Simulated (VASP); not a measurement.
# TaBe2 (Fd-3m) in VASP: a series of runs, part 2 of 2

VASP 6.6.1.

## (3) Relaxation of cell and atoms, PBEsol

This run uses another cell than the first one, of 11.50 Å³/atom, 1.018 times its volume.

Contents of INCAR:

```
SYSTEM = TaBe2
ALGO = Normal
EDIFF = 1E-6
EDIFFG = -0.02
ENCUT = 600
GGA = PS
IBRION = 2
ISIF = 3
ISMEAR = 0
LASPH = .TRUE.
LCHARG = .FALSE.
LREAL = .FALSE.
LWAVE = .FALSE.
NELM = 80
NSW = 80
PREC = Accurate
SIGMA = 0.05
```

Contents of KPOINTS:

```
k-points
0
G
  5 5 5
  0 0 0
```

Contents of POSCAR:

```
TaBe2
1.0
    0.0000000000      3.2558660000      3.2558660000
    3.2558660000      0.0000000000      3.2558660000
    3.2558660000      3.2558660000      0.0000000000
Ta Be
2 4
Direct
    0.7500000000      0.7500000000      0.7500000000
    0.5000000000      0.5000000000      0.5000000000
    0.1250000000      0.6250000000      0.1250000000
    0.1250000000      0.1250000000      0.6250000000
    0.6250000000      0.1250000000      0.1250000000
    0.1250000000      0.1250000000      0.1250000000
```

Potentials or basis: VASP PAW PBE potentials, release 64 (Ta_pv, Be).

Launch:

```console
$ cat potpaw_PBE.64/Ta_pv/POTCAR potpaw_PBE.64/Be/POTCAR > POTCAR
$ mpirun -np 1 vasp_std > vasp.out
```

OUTCAR:

```text
SYSTEM = TaBe2
   EDIFF = 1E-6
   EDIFFG = -0.02
   ENCUT = 600
   GGA = PS
   IBRION = 2
   ISIF = 3
   ISMEAR = 0
   LASPH = .TRUE.
   LREAL = .FALSE.
   NELM = 80
   NSW = 80
   PREC = Accurate

 ion  position               nearest neighbor table
   1  0.750  0.750  0.750-   3 2.70   4 2.70   5 2.70   6 2.70   4 2.70   5 2.70   6 2.70   3 2.70
                             4 2.70   6 2.70   5 2.70   3 2.70   2 2.82   2 2.82   2 2.82   2 2.82
   2  0.500  0.500  0.500-   3 2.70   4 2.70   5 2.70   4 2.70   5 2.70   6 2.70   6 2.70   3 2.70
                             4 2.70   6 2.70   3 2.70   5 2.70   1 2.82   1 2.82   1 2.82   1 2.82
   3  0.125  0.625  0.125-   6 2.30   4 2.30   4 2.30   5 2.30   6 2.30   5 2.30   1 2.70   2 2.70
                             2 2.70   1 2.70   1 2.70   2 2.70
   4  0.125  0.125  0.625-   6 2.30   3 2.30   5 2.30   6 2.30   3 2.30   5 2.30   1 2.70   2 2.70
                             2 2.70   1 2.70   2 2.70   1 2.70
   5  0.625  0.125  0.125-   6 2.30   4 2.30   3 2.30   3 2.30   4 2.30   6 2.30   1 2.70   2 2.70
                             1 2.70   2 2.70   1 2.70   2 2.70
   6  0.125  0.125  0.125-   3 2.30   4 2.30   5 2.30   4 2.30   3 2.30   5 2.30   2 2.70   1 2.70
                             2 2.70   1 2.70   2 2.70   1 2.70

  LATTYP: Found a face centered cubic cell.
 ALAT       =     6.5117320000

  Lattice vectors:

 A1 = (   0.0000000000,   3.2558660000,   3.2558660000)
 A2 = (   3.2558660000,   0.0000000000,   3.2558660000)
 A3 = (   3.2558660000,   3.2558660000,   0.0000000000)

Analysis of symmetry for initial positions (statically):
=====================================================================
 Subroutine PRICEL returns:
 Original cell was already a primitive cell.

 Routine SETGRP: Setting up the symmetry group for a
 face centered cubic supercell.

 Subroutine GETGRP returns: Found 48 space group operations
 (whereof 24 operations were pure point group operations)
 out of a pool of 48 trial point group operations.

The static configuration has the point symmetry T_d .
 The point group associated with its full space group is O_h .

Analysis of symmetry for dynamics (positions and initial velocities):
=====================================================================
 Subroutine PRICEL returns:
 Original cell was already a primitive cell.

 Routine SETGRP: Setting up the symmetry group for a
 face centered cubic supercell.

 Subroutine GETGRP returns: Found 48 space group operations
 (whereof 24 operations were pure point group operations)
 out of a pool of 48 trial point group operations.

The dynamic configuration has the point symmetry T_d .
 The point group associated with its full space group is O_h .

 Subroutine INISYM returns: Found 48 space group operations
 (whereof 24 operations are pure point group operations),
 and found     1 'primitive' translations

----------------------------------------------------------------------------------------

                                     Primitive cell

  volume of cell :      69.0287

  direct lattice vectors                    reciprocal lattice vectors
     0.000000000  3.255866000  3.255866000    -0.153568974  0.153568974  0.153568974
     3.255866000  0.000000000  3.255866000     0.153568974 -0.153568974  0.153568974
     3.255866000  3.255866000  0.000000000     0.153568974  0.153568974 -0.153568974

  length of vectors
     4.604489854  4.604489854  4.604489854     0.265989265  0.265989265  0.265989265

  position of ions in fractional coordinates (direct lattice)
     0.750000000  0.750000000  0.750000000
[... 38 lines left out ...]

 Found     10 irreducible k-points:

 Following reciprocal coordinates:
            Coordinates               Weight
  0.000000  0.000000  0.000000      1.000000
  0.200000  0.000000  0.000000      8.000000
  0.400000  0.000000  0.000000      8.000000
  0.200000  0.200000  0.000000      6.000000
  0.400000  0.200000  0.000000     24.000000
 -0.400000  0.200000  0.000000     24.000000
 -0.200000  0.200000  0.000000     12.000000
  0.400000  0.400000  0.000000      6.000000
 -0.400000  0.400000  0.000000     12.000000
 -0.400000  0.400000  0.200000     24.000000
   k-points           NKPTS =     10   k-points in BZ     NKDIM =     10   number of bands    NBANDS=     19
   number of dos      NEDOS =    301   number of ions     NIONS =      6
   total plane-waves  NPLWV =  64000
   dimension x,y,z NGX =    40 NGY =   40 NGZ =   40
   dimension x,y,z NGXF=    80 NGYF=   80 NGZF=   80
   ions per type =               2   4
   NGX,Y,Z   is equivalent  to a cutoff of  14.44, 14.44, 14.44 a.u.
   NGXF,Y,Z  is equivalent  to a cutoff of  28.88, 28.88, 28.88 a.u.
 SYSTEM =  TaBe2
   PREC   = accura    normal or accurate (medium, high low for compatibility)
   ISTART =      0    job   : 0-new  1-cont  2-samecut
   ICHARG =      2    charge: 1-file 2-atom 10-const
   ISPIN  =      1    spin polarized calculation?
   LNONCOLLINEAR =      F non collinear calculations
   LSORBIT =      F    spin-orbit coupling
   LASPH  =      T    aspherical Exc in radial PAW
   ENCUT  =  600.0 eV  44.10 Ry    6.64 a.u.   9.20  9.20  9.20*2*pi/ulx,y,z
   NELM   =     80;   NELMIN=  2; NELMDL= -5     # of ELM steps
   EDIFF  = 0.1E-05   stopping-criterion for ELM
   LREAL  =      F    real-space projection
   EDIFFG = -.2E-01   stopping-criterion for IOM
   NSW    =     80    number of steps for IOM
   IBRION =      2    ionic relax: 0-MD 1-quasi-New 2-CG
   NFREE  =      1    steps in history (QN), initial steepest desc. (CG)
   ISIF   =      3    stress and relaxation
   ISYM   =      2    0-nonsym 1-usesym 2-fastsym
   POTIM  = 0.5000    time-step for ionic-motion
   TEBEG  =    0.0;   TEEND  =   0.0 temperature during run
   PSTRESS=    0.0 pullay stress
   NELECT =      30.0000    total number of electrons
   NUPDOWN=      -1.0000    fix difference up-down
   EMIN   =  10.00;   EMAX   =-10.00  energy-range for DOS
   EFERMI =   0.00;   METHOD = LEGACY
   ISMEAR =     0;   SIGMA  =   0.05  broadening in eV -4-tet -1-fermi 0-gaus
   EFERMI_NEDOS =   21; number of points for ismear=-14 and -15
   IALGO  =     38    algorithm
   IMIX   =      4    mixing-type and parameters
     AMIX     =   0.40;   BMIX     =  1.00
     AMIX_MAG =   1.60;   BMIX_MAG =  1.00
  volume/ion in A,a.u.               =      11.50        77.64
  Fermi-wavevector in a.u.,A,eV,Ry     =   1.240049  2.343352 20.921960  1.537721
  Thomas-Fermi vector in A             =   2.374506
   LORBIT       =      0    0 simple, 1 ext, 2 COOP (PROOUT), +10 PAW based schemes
   GGA     = PS    functional components
   LHFCALC =     F    Hartree Fock is set to
   AEXX    =    0.0000 exact exchange contribution
   IVDW    =     0    specifies the selected vdW correction
   LEPSILON=     F    determine dielectric tensor
   LRPA    =     F    only Hartree local field effects (RPA)
 conjugate gradient relaxation of ions
 non-spin polarized calculation
 Gauss-broadening in eV      SIGMA  =   0.05
  energy-cutoff  :      600.00
  volume of cell :       69.03
 maximum number of plane-waves:      2316
 NGX is ok and might be reduce to    40
   NGX = 19   NGY = 19   NGZ = 19

--------------------------------------- Ionic step        1  -------------------------------------------

 number of electron      30.0000000 magnetization

 Free energy of the ion-electron system (eV)
  ---------------------------------------------------
  ext. energy  EPLUGINS =         0.00000000
  ---------------------------------------------------
  free energy    TOTEN  =       -42.24959064 eV

  energy without entropy =      -42.24585020  energy(sigma->0) =      -42.24772042

------------------------ aborting loop because EDIFF is reached ----------------------------------------

  FORCE on cell =-STRESS in cart. coord.  units (eV):
  Direction    XX          YY          ZZ          XY          YZ          ZX
  --------------------------------------------------------------------------------------
  -------------------------------------------------------------------------------------
  Total       -1.2057847     -1.2057847     -1.2057847      0.0000000      0.0000000      0.0000000
  in kB      -27.9866419    -27.9866419    -27.9866419      0.0000000      0.0000000      0.0000000
  external PRESSURE =     -27.9866419 kB  Pullay stress =       0.0000000 kB
[... 67 lines left out ...]
--------------------------------------- Ionic step        3  -------------------------------------------

 number of electron      30.0000003 magnetization

 Free energy of the ion-electron system (eV)
  ---------------------------------------------------
  ext. energy  EPLUGINS =         0.00000000
  ---------------------------------------------------
  free energy    TOTEN  =       -42.25951342 eV

  energy without entropy =      -42.25539466  energy(sigma->0) =      -42.25745404

 E-fermi :   5.3786     XC(G=0): -11.7200

 val. band max:        5.3777362263   @ k =   0.2000   0.0000   0.0000
 cond. band min:       5.4198439316   @ k =   0.2000   0.2000   0.0000
 fundamental gap:      0.0421077053
 Fermi energy:         5.3786180255

 k-point     1 :       0.0000    0.0000    0.0000
  band No.  band energies     occupation
      1     -28.1986      2.00000
      2     -28.1986      2.00000
      3     -28.1986      2.00000
      4     -27.7123      2.00000
      5     -27.7123      2.00000
      6     -27.7123      2.00000
[... 242 lines left out ...]
  FREE ENERGIE OF THE ION-ELECTRON SYSTEM (eV)
  ---------------------------------------------------
  free  energy   TOTEN  =       -42.2595134226 eV

  energy  without entropy=      -42.2553946551  energy(sigma->0) =      -42.25745404

 reached required accuracy - stopping structural energy minimisation
```

It took 69 s on 1 thread of AMD EPYC 7R43 (Zen 3), shared host; peak memory 0.2 GiB.

What came out:

| Property | Result |
| --- | --- |
| Free energy | -42.2595 eV |
| Relaxed volume | 11.32 Å³/atom |
| Relaxed cell | a = 4.579 Å, b = 4.579 Å, c = 4.579 Å, α = 60.00°, β = 60.00°, γ = 60.00° |
| Space group after relaxing (to 0.05 Å) | Fd-3m (No. 227) |
| Energy gained by relaxing | 1.7 meV/atom |
| Ionic steps | 3 |
| Pressure after relaxing | 0.0 GPa |
| Band gap on the k mesh | none (metal or under the smearing width) |

The path:
| step | energy change (eV) | largest force (eV/Å) | pressure (GPa) | volume (Å³) |
| --- | --- | --- | --- | --- |
| 1 | 0.0000 | 0.0000 | -2.80 | 69.03 |
| 2 | -0.0037 | 0.0000 | 2.35 | 67.04 |
| 3 | -0.0099 | 0.0000 | 0.00 | 67.91 |

Final structure:
```yaml
crystal:
  lattice:
    - [0.00000, 3.23816, 3.23816]
    - [3.23816, 0.00000, 3.23816]
    - [3.23816, 3.23816, 0.00000]
  atoms:
    - { symbol: Ta, position: [0.75000, 0.75000, 0.75000] }
    - { symbol: Ta, position: [0.50000, 0.50000, 0.50000] }
    - { symbol: Be, position: [0.12500, 0.62500, 0.12500] }
    - { symbol: Be, position: [0.12500, 0.12500, 0.62500] }
    - { symbol: Be, position: [0.62500, 0.12500, 0.12500] }
    - { symbol: Be, position: [0.12500, 0.12500, 0.12500] }
```

Caveat: the PAW data sets were made with another functional, which shifts forces and pressure a little.
